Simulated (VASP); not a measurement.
# Mesh, vacuum, cutoff and functional for a few sheets of PtS2

How far does the level below the vacuum of a few sheets of PtS2 depend on the numerical settings, and how far on the functional?

Main program and level: VASP 6.6.1; PBE; plane waves and PAW (S, Pt), in the first sound run; inputs show where later runs differ.

Report form: the programs' logs are mostly left out.

## (1) The structure

The cell holds 6 atoms: 4 S and 2 Pt. Cell: a = 3.543 Å, b = 3.543 Å, c = 22.326 Å, α = 90.0°, β = 90.0°, γ = 120.0°. It derives from PtS2. a few sheets cut from a layered arrangement of the crystal. Vacuum lies along c.

Structure file:

```xyz
6
Lattice="3.5432 0.0000 0.0000 -1.7716 3.0685 0.0000 0.0000 0.0000 22.3264" Properties=species:S:1:pos:R:3
S     0.0000    2.0457   14.8264
S     1.7716    1.0228   12.5388
S     0.0000    2.0457    9.7876
S     1.7716    1.0228    7.5000
Pt    0.0000    0.0000   13.6826
Pt    0.0000    0.0000    8.6438
```

## (2) The base run

The base run sets the number that all others are held against.

INCAR

```
SYSTEM = PtS2
PREC = Normal
ENCUT = 350
EDIFF = 1E-06
NELM = 120
ISMEAR = 0
SIGMA = 0.05
LREAL = .FALSE.
ALGO = Normal
GGA = PE
NBANDS = 28
LORBIT = 11
LWAVE = .FALSE.
LCHARG = .FALSE.
KPAR = 4
IDIPOL = 3
LDIPOL = .TRUE.
DIPOL = 0.5 0.5 0.5
LVHAR = .TRUE.
LVACPOTAV = .TRUE.
NEDOS = 1500
```

POSCAR

```
PtS2
1.0
    3.5432000000      0.0000000000      0.0000000000
   -1.7716000000      3.0685012110      0.0000000000
    0.0000000000      0.0000000000     22.3264152000
S Pt
4 2
Direct
    0.3333333330      0.6666666670      0.6640750460
    0.6666666670      0.3333333330      0.5616127750
    0.3333333330      0.6666666670      0.4383872250
    0.6666666670      0.3333333330      0.3359249540
    0.0000000000      0.0000000000      0.6128439110
    0.0000000000      0.0000000000      0.3871560890
```

KPOINTS

```
Automatic mesh
0
Gamma
9 9 1
0 0 0
```

The projector-augmented-wave data sets are S and Pt (PBE family, release 64).

Launch:

```sh
$ mpirun -np 4 vasp_std
```

Wall time 15 s (4 MPI ranks of Intel Xeon Platinum 8259CL at 2.50GHz (Skylake/Cascade Lake), shared host); peak memory 0.74 GiB.

The gap is read on the k-mesh alone, so it is an upper bound where the band edges lie off the mesh.

Numbers from this step:

* electronic cycles: 23
* electrons: 44
* free energy (TOTEN): -30.56 eV
* Fermi energy: 0.0433 eV
* metallic: no
* dipole moment: 0, 0, 0 e·Å
* vacuum levels: 5.549, 5.549 eV
* ionisation potentials of the upper and lower face: 5.725, 5.725 eV
* electron affinities of the upper and lower face: 4.508, 4.508 eV
* highest filled level below the vacuum: 5.725 eV
* gap on the k-mesh: 1.217 eV
* least direct gap on the k-mesh: 1.463 eV

Zero at the Fermi level. Planar average of the electrostatic potential against height:

height (Å), planar average of the electrostatic potential (eV) and a bar from the least value:
```
        0        5.5 ##############################
        1        5.5 ##############################
        2        5.5 ##############################
        3        5.5 ##############################
        4        5.5 ##############################
        5        5.5 ##############################
        6        5.1 #############################
        7       -3.9 ###############
        8      -12.3 #
        9      -12.6 
       10       -9.9 #####
       11        4.1 ############################
       12       -3.0 ################
       13      -12.4 #
       14      -12.8 
       15      -10.4 ####
       16        4.4 ############################
       17        5.5 ##############################
       18        5.5 ##############################
       19        5.5 ##############################
       20        5.5 ##############################
       21        5.5 ##############################
       22        5.5 ##############################
```

Density of states in the PAW spheres, an atom over height of the layer and energy from the Fermi level.

Ten even steps from '0' (0.00 states/eV) to '9' (2.55 states/eV), each cell a mean:
```
000000
000000
000000
110011
232232
242242
141141
131131
131131
191191
050050
010010
171171
181181
140041
020020
141141
161161
181181
161161
010010
000000
```
Columns: height of the layer (Å) from 7.5 to 14.8 (not evenly spaced); rows upwards: energy from the Fermi level (eV) from -7.9 to 0.5.

Force by atom:

```tsv
atom	x (eV/Å)	y (eV/Å)	z (eV/Å)	size
S1	0.00	0.00	1.40	1.40
S2	0.00	0.00	-1.15	1.15
S3	0.00	0.00	1.15	1.15
S4	0.00	0.00	-1.40	1.40
Pt5	0.00	0.00	-0.11	0.11
Pt6	0.00	0.00	0.11	0.11
```

The highest filled level lies 5.72 eV below the vacuum at the upper face.

The map of layer states is cut here 0.5 eV above the Fermi level, so it leaves out the states above that.

## (3) Another mesh, mesh points along a 3, k-mesh 3×3×1

The mesh decides how well the Fermi level or the band edge is found.

Changes to INCAR since step 2:

```diff
@@ -14,3 +14,3 @@
 LCHARG = .FALSE.
-KPAR = 4
+NCORE = 4
 IDIPOL = 3
@@ -20,2 +20 @@
 LVACPOTAV = .TRUE.
-NEDOS = 1500
```

POSCAR is that of step 2.

KPOINTS

```
Automatic mesh
0
Gamma
3 3 1
0 0 0
```

Launch:

```sh
$ mpirun -np 4 vasp_std
```

The job ended after 7 s (4 MPI ranks; peak memory 0.45 GiB; 25 s of CPU time).

A gap read on the k-mesh alone can miss the band edges.

Numbers from this step:

- electronic cycles: 24
- free energy (TOTEN): -30.73 eV
- Fermi energy: -0.1956 eV
- vacuum levels: 5.494, 5.494 eV
- ionisation potentials of the upper and lower face: 5.974, 5.974 eV
- electron affinities of the upper and lower face: 4.237, 4.237 eV
- highest filled level below the vacuum: 5.974 eV
- gap on the k-mesh: 1.738 eV
- least direct gap on the k-mesh: 2.035 eV

Force by atom:

```tsv
atom	x (eV/Å)	y (eV/Å)	z (eV/Å)	size
S1	0.00	0.00	1.31	1.31
S2	0.00	0.00	-1.10	1.10
S3	0.00	0.00	1.10	1.10
S4	0.00	0.00	-1.31	1.31
Pt5	0.00	0.00	-0.03	0.03
Pt6	0.00	0.00	0.03	0.03
```

Against the base run its depth below the vacuum changes by +0.25 eV and the energy by -28.7 meV an atom.

## (4) Another mesh, mesh points along a 6, k-mesh 6×6×1

Changes to INCAR since step 3:

```diff
@@ -14,3 +14,3 @@
 LCHARG = .FALSE.
-NCORE = 4
+KPAR = 4
 IDIPOL = 3
```

POSCAR is that of step 3.

KPOINTS

```
Automatic mesh
0
Gamma
6 6 1
0 0 0
```

Launch:

```sh
$ mpirun -np 4 vasp_std
```

Wall time 13 s (4 MPI ranks); peak memory 0.69 GiB.

Against the base run its depth below the vacuum changes by +0.01 eV and the energy by +0.0 meV an atom.

## (5) Another mesh, mesh points along a 12, k-mesh 12×12×1

INCAR is that of step 4.

POSCAR is that of step 4.

KPOINTS

```
Automatic mesh
0
Gamma
12 12 1
0 0 0
```

Launch:

```sh
$ mpirun -np 4 vasp_std
```

Wall time 22 s (4 MPI ranks); peak memory 0.81 GiB; 84 s of CPU time.

Against the base run its depth below the vacuum changes by -0.05 eV and the energy by +0.0 meV an atom.

## (6) The series together

Times are for 4 MPI ranks of Intel Xeon Platinum 8259CL at 2.50GHz (Skylake/Cascade Lake), shared host. Results by setting:

```tsv
no.	mesh points along a	highest filled level below the vacuum (eV)	energy at zero smearing (eV)	time	memory (GiB)
1	3	5.974	-30.73	7 s	0.45
2	6	5.735	-30.56	13 s	0.69
3	12	5.679	-30.56	22 s	0.81
```

## (7) Another vacuum, vacuum width 5

Too little vacuum lets the faces of neighbouring images overlap, and too much only costs plane waves.

INCAR is that of step 5.

POSCAR

```
PtS2
1.0
    3.5432000000      0.0000000000      0.0000000000
   -1.7716000000      3.0685012110      0.0000000000
    0.0000000000      0.0000000000     12.3264152019
S Pt
4 2
Direct
    0.3333333330      0.6666666670      0.7971835315
    0.6666666670      0.3333333330      0.6115971167
    0.3333333330      0.6666666670      0.3884028833
    0.6666666670      0.3333333330      0.2028164685
    0.0000000000      0.0000000000      0.7043903250
    0.0000000000      0.0000000000      0.2956096750
```

KPOINTS

```
Automatic mesh
0
Gamma
9 9 1
0 0 0
```

Launch:

```sh
$ mpirun -np 4 vasp_std
```

It took 7.6 s on 4 MPI ranks; peak memory 0.57 GiB.

This step gave:

| Quantity | Value |
| --- | --- |
| electronic cycles | 18 |
| Fermi energy | 4.545 eV |
| gap on the k-mesh | 1.237 eV |
| least direct gap on the k-mesh | 1.503 eV |

Force by atom:

```tsv
atom	x (eV/Å)	y (eV/Å)	z (eV/Å)	size
S1	0.00	0.00	1.41	1.41
S2	0.00	0.00	-1.15	1.15
S3	0.00	0.00	1.15	1.15
S4	0.00	0.00	-1.41	1.41
Pt5	0.00	0.00	-0.11	0.11
Pt6	0.00	0.00	0.11	0.11
```

The program found no flat vacuum in this gap and printed no vacuum level, so no level below the vacuum can be given.

## (8) Another vacuum, vacuum width 8

INCAR is that of step 7.

POSCAR

```
PtS2
1.0
    3.5432000000      0.0000000000      0.0000000000
   -1.7716000000      3.0685012110      0.0000000000
    0.0000000000      0.0000000000     15.3264152019
S Pt
4 2
Direct
    0.3333333330      0.6666666670      0.7390126819
    0.6666666670      0.3333333330      0.5897530426
    0.3333333330      0.6666666670      0.4102469574
    0.6666666670      0.3333333330      0.2609873181
    0.0000000000      0.0000000000      0.6643828630
    0.0000000000      0.0000000000      0.3356171370
```

KPOINTS is that of step 7.

Launch:

```sh
$ mpirun -np 4 vasp_std
```

Run time: 12 s. Hardware: 4 MPI ranks; peak memory 0.63 GiB; 46 s of CPU time.

Against the base run its depth below the vacuum changes by -0.03 eV and the energy by -0.0 meV an atom.

## (9) Another vacuum, vacuum width 24

INCAR is that of step 8.

POSCAR

```
PtS2
1.0
    3.5432000000      0.0000000000      0.0000000000
   -1.7716000000      3.0685012110      0.0000000000
    0.0000000000      0.0000000000     31.3264152019
S Pt
4 2
Direct
    0.3333333330      0.6666666670      0.6169366995
    0.6666666670      0.3333333330      0.5439115803
    0.3333333330      0.6666666670      0.4560884197
    0.6666666670      0.3333333330      0.3830633005
    0.0000000000      0.0000000000      0.5804241403
    0.0000000000      0.0000000000      0.4195758597
```

KPOINTS is that of step 8.

Launch:

```sh
$ mpirun -np 4 vasp_std
```

Wall time 23 s (4 MPI ranks); peak memory 0.85 GiB; 87 s of CPU time.

Against the base run its depth below the vacuum changes by +0.00 eV and the energy by +0.0 meV an atom.

## (10) Side by side

Times are for 4 MPI ranks of Intel Xeon Platinum 8259CL at 2.50GHz (Skylake/Cascade Lake), shared host. The runs compared:

```tsv
no.	vacuum width	electronic cycles	pressure (GPa)	VBM (eV)	CBM (eV)	gap on the k-mesh (eV)	time	memory (GiB)
1	5	18	8.357	4.327	5.563	1.237	7.6 s	0.57
2	8	23	6.715	2.360	3.578	1.218	12 s	0.63
3	24	22	3.290	-1.770	-0.5527	1.217	23 s	0.85
```

## (11) A lower cutoff, ENCUT 210

A lower cutoff is cheaper, and the test is whether a potential difference survives it better than the total energy.

Changes to INCAR since step 9:

```diff
@@ -2,3 +2,3 @@
 PREC = Normal
-ENCUT = 350
+ENCUT = 210
 EDIFF = 1E-06
```

POSCAR

```
PtS2
1.0
    3.5432000000      0.0000000000      0.0000000000
   -1.7716000000      3.0685012110      0.0000000000
    0.0000000000      0.0000000000     22.3264152000
S Pt
4 2
Direct
    0.3333333330      0.6666666670      0.6640750460
    0.6666666670      0.3333333330      0.5616127750
    0.3333333330      0.6666666670      0.4383872250
    0.6666666670      0.3333333330      0.3359249540
    0.0000000000      0.0000000000      0.6128439110
    0.0000000000      0.0000000000      0.3871560890
```

KPOINTS is that of step 9.

Launch:

```sh
$ mpirun -np 4 vasp_std
```

The job ended after 9 s (4 MPI ranks; peak memory 0.57 GiB).

Numbers from this step:

```
electronic cycles                                 : 24
free energy (TOTEN)                               : -30.41 eV
Fermi energy                                      : 0.1023 eV
ionisation potentials of the upper and lower face : 5.727, 5.731 eV
electron affinities of the upper and lower face   : 4.519, 4.522 eV
highest filled level below the vacuum             : 5.727 eV
gap on the k-mesh                                 : 1.208 eV
least direct gap on the k-mesh                    : 1.458 eV
```

Against the base run its depth below the vacuum changes by +0.00 eV and the energy by +25.2 meV an atom. The program printed no vacuum level, so the number is read from the planar average a third of the way across the gap.

## (12) A lower cutoff, ENCUT 280

Changes to INCAR since step 11:

```diff
@@ -2,3 +2,3 @@
 PREC = Normal
-ENCUT = 210
+ENCUT = 280
 EDIFF = 1E-06
```

POSCAR is that of step 11.

KPOINTS is that of step 11.

Launch:

```sh
$ mpirun -np 4 vasp_std
```

Wall time 12 s (4 MPI ranks); peak memory 0.67 GiB; 47 s of CPU time.

This step gave:

```
electronic cycles                                 : 23
free energy (TOTEN)                               : -30.55 eV
Fermi energy                                      : 0.0746 eV
vacuum levels                                     : 5.542, 5.542 eV
ionisation potentials of the upper and lower face : 5.717, 5.717 eV
electron affinities of the upper and lower face   : 4.497, 4.497 eV
highest filled level below the vacuum             : 5.717 eV
gap on the k-mesh                                 : 1.220 eV
least direct gap on the k-mesh                    : 1.464 eV
```

Against the base run its depth below the vacuum changes by -0.01 eV and the energy by +1.2 meV an atom.

## (13) Another smearing width, SIGMA 0.02

The width trades sharpness at the Fermi level against the mesh needed.

Changes to INCAR since step 12:

```diff
@@ -2,3 +2,3 @@
 PREC = Normal
-ENCUT = 280
+ENCUT = 350
 EDIFF = 1E-06
@@ -6,3 +6,3 @@
 ISMEAR = 0
-SIGMA = 0.05
+SIGMA = 0.02
 LREAL = .FALSE.
```

POSCAR is that of step 12.

KPOINTS is that of step 12.

Launch:

```sh
$ mpirun -np 4 vasp_std
```

Elapsed: 15 s, on 4 MPI ranks; peak memory 0.74 GiB.

Numbers from this step:

```
free energy (TOTEN)                               : -30.56 eV
Fermi energy                                      : -0.0786 eV
vacuum levels                                     : 5.549, 5.549 eV
ionisation potentials of the upper and lower face : 5.725, 5.725 eV
electron affinities of the upper and lower face   : 4.508, 4.508 eV
highest filled level below the vacuum             : 5.725 eV
gap on the k-mesh                                 : 1.217 eV
least direct gap on the k-mesh                    : 1.463 eV
```

Against the base run its depth below the vacuum changes by +0.00 eV and the energy by +0.0 meV an atom.

## (14) Another smearing width, SIGMA 0.4

Changes to INCAR since step 13:

```diff
@@ -6,3 +6,3 @@
 ISMEAR = 0
-SIGMA = 0.02
+SIGMA = 0.4
 LREAL = .FALSE.
```

POSCAR is that of step 13.

KPOINTS is that of step 13.

Launch:

```sh
$ mpirun -np 4 vasp_std
```

It took 18 s on 4 MPI ranks; peak memory 0.73 GiB; 69 s of CPU time.

Numbers from this step:

```
electronic cycles                                 : 28
energy at zero smearing                           : -30.56 eV
Fermi energy                                      : 0.4118 eV
ionisation potentials of the upper and lower face : 5.726, 5.726 eV
highest filled level below the vacuum             : 5.726 eV
gap on the k-mesh                                 : 1.218 eV
```

Against the base run its depth below the vacuum changes by +0.00 eV and the energy by +0.5 meV an atom.

## (15) Another level, functional LDA, disp none

This step: LDA; plane waves and PAW (S, Pt) (VASP 6.6.1).

Beside the numerical settings stands the choice of exchange and correlation.

Changes to INCAR since step 14:

```diff
@@ -6,6 +6,6 @@
 ISMEAR = 0
-SIGMA = 0.4
+SIGMA = 0.05
 LREAL = .FALSE.
 ALGO = Normal
-GGA = PE
+GGA = CA
 NBANDS = 28
```

POSCAR is that of step 14.

KPOINTS is that of step 14.

Launch:

```sh
$ mpirun -np 4 vasp_std
```

Wall time 15 s (4 MPI ranks); peak memory 0.67 GiB; 57 s of CPU time.

The PAW data sets were made with PBE, though LDA sets exist; this is a small mismatch.

This step gave:

```yaml
electronic_cycles: 24
free_energy_toten: -36.15 eV
fermi_energy: -0.1509 eV
vacuum_levels: 5.559, 5.559 eV
ionisation_potentials_of_the_upper_and_lower_face: 5.926, 5.926 eV
electron_affinities_of_the_upper_and_lower_face: 4.792, 4.792 eV
highest_filled_level_below_the_vacuum: 5.926 eV
gap_on_the_k_mesh: 1.134 eV
least_direct_gap_on_the_k_mesh: 1.394 eV
```

Force by atom:

```tsv
atom	x (eV/Å)	y (eV/Å)	z (eV/Å)	size
S1	0.000	0.000	0.847	0.847
S2	0.000	0.000	-0.822	0.822
S3	0.000	0.000	0.822	0.822
S4	0.000	0.000	-0.847	0.847
Pt5	0.000	0.000	-0.158	0.158
Pt6	0.000	0.000	0.158	0.158
```

Against the base run its depth below the vacuum changes by +0.20 eV.

## (16) Another level, functional PBEsol, disp none

This step: PBEsol; plane waves and PAW (S, Pt) (VASP 6.6.1).

Changes to INCAR since step 15:

```diff
@@ -9,3 +9,3 @@
 ALGO = Normal
-GGA = CA
+GGA = PS
 NBANDS = 28
```

POSCAR is that of step 15.

KPOINTS is that of step 15.

Launch:

```sh
$ mpirun -np 4 vasp_std
```

Elapsed: 15 s, on 4 MPI ranks; peak memory 0.74 GiB.

The PAW data sets were made with PBE, which is usual practice but a small mismatch for other functionals.

Against the base run its depth below the vacuum changes by +0.01 eV.

## (17) Another level, functional RPBE, disp none

This step: RPBE; plane waves and PAW (S, Pt) (VASP 6.6.1).

Changes to INCAR since step 16:

```diff
@@ -9,3 +9,3 @@
 ALGO = Normal
-GGA = PS
+GGA = RP
 NBANDS = 28
```

POSCAR is that of step 16.

KPOINTS is that of step 16.

Launch:

```sh
$ mpirun -np 4 vasp_std
```

It took 16 s on 4 MPI ranks; peak memory 0.74 GiB.

Against the base run its depth below the vacuum changes by -0.07 eV.

(Part 1 of 2 ends here.)

[Lines on the potential files, build, host, timing and source positions are cut from VASP's logs without a mark.]

[Logs are printed without paths, hosts, clocks, repeated set-up lines and the standing remarks that a program may print on its own settings, such as how far it seeks lower states.]

[Hosts, paths, dates, database ids (printed as entryN), source tags and the programs' standing remarks are cut or masked in the printed files.]

[Runs that stopped without an error message from VASP are left out.]

[In band tables of VASP the shares of atoms and orbitals are scaled to a sum of 1 inside the atoms' spheres.]
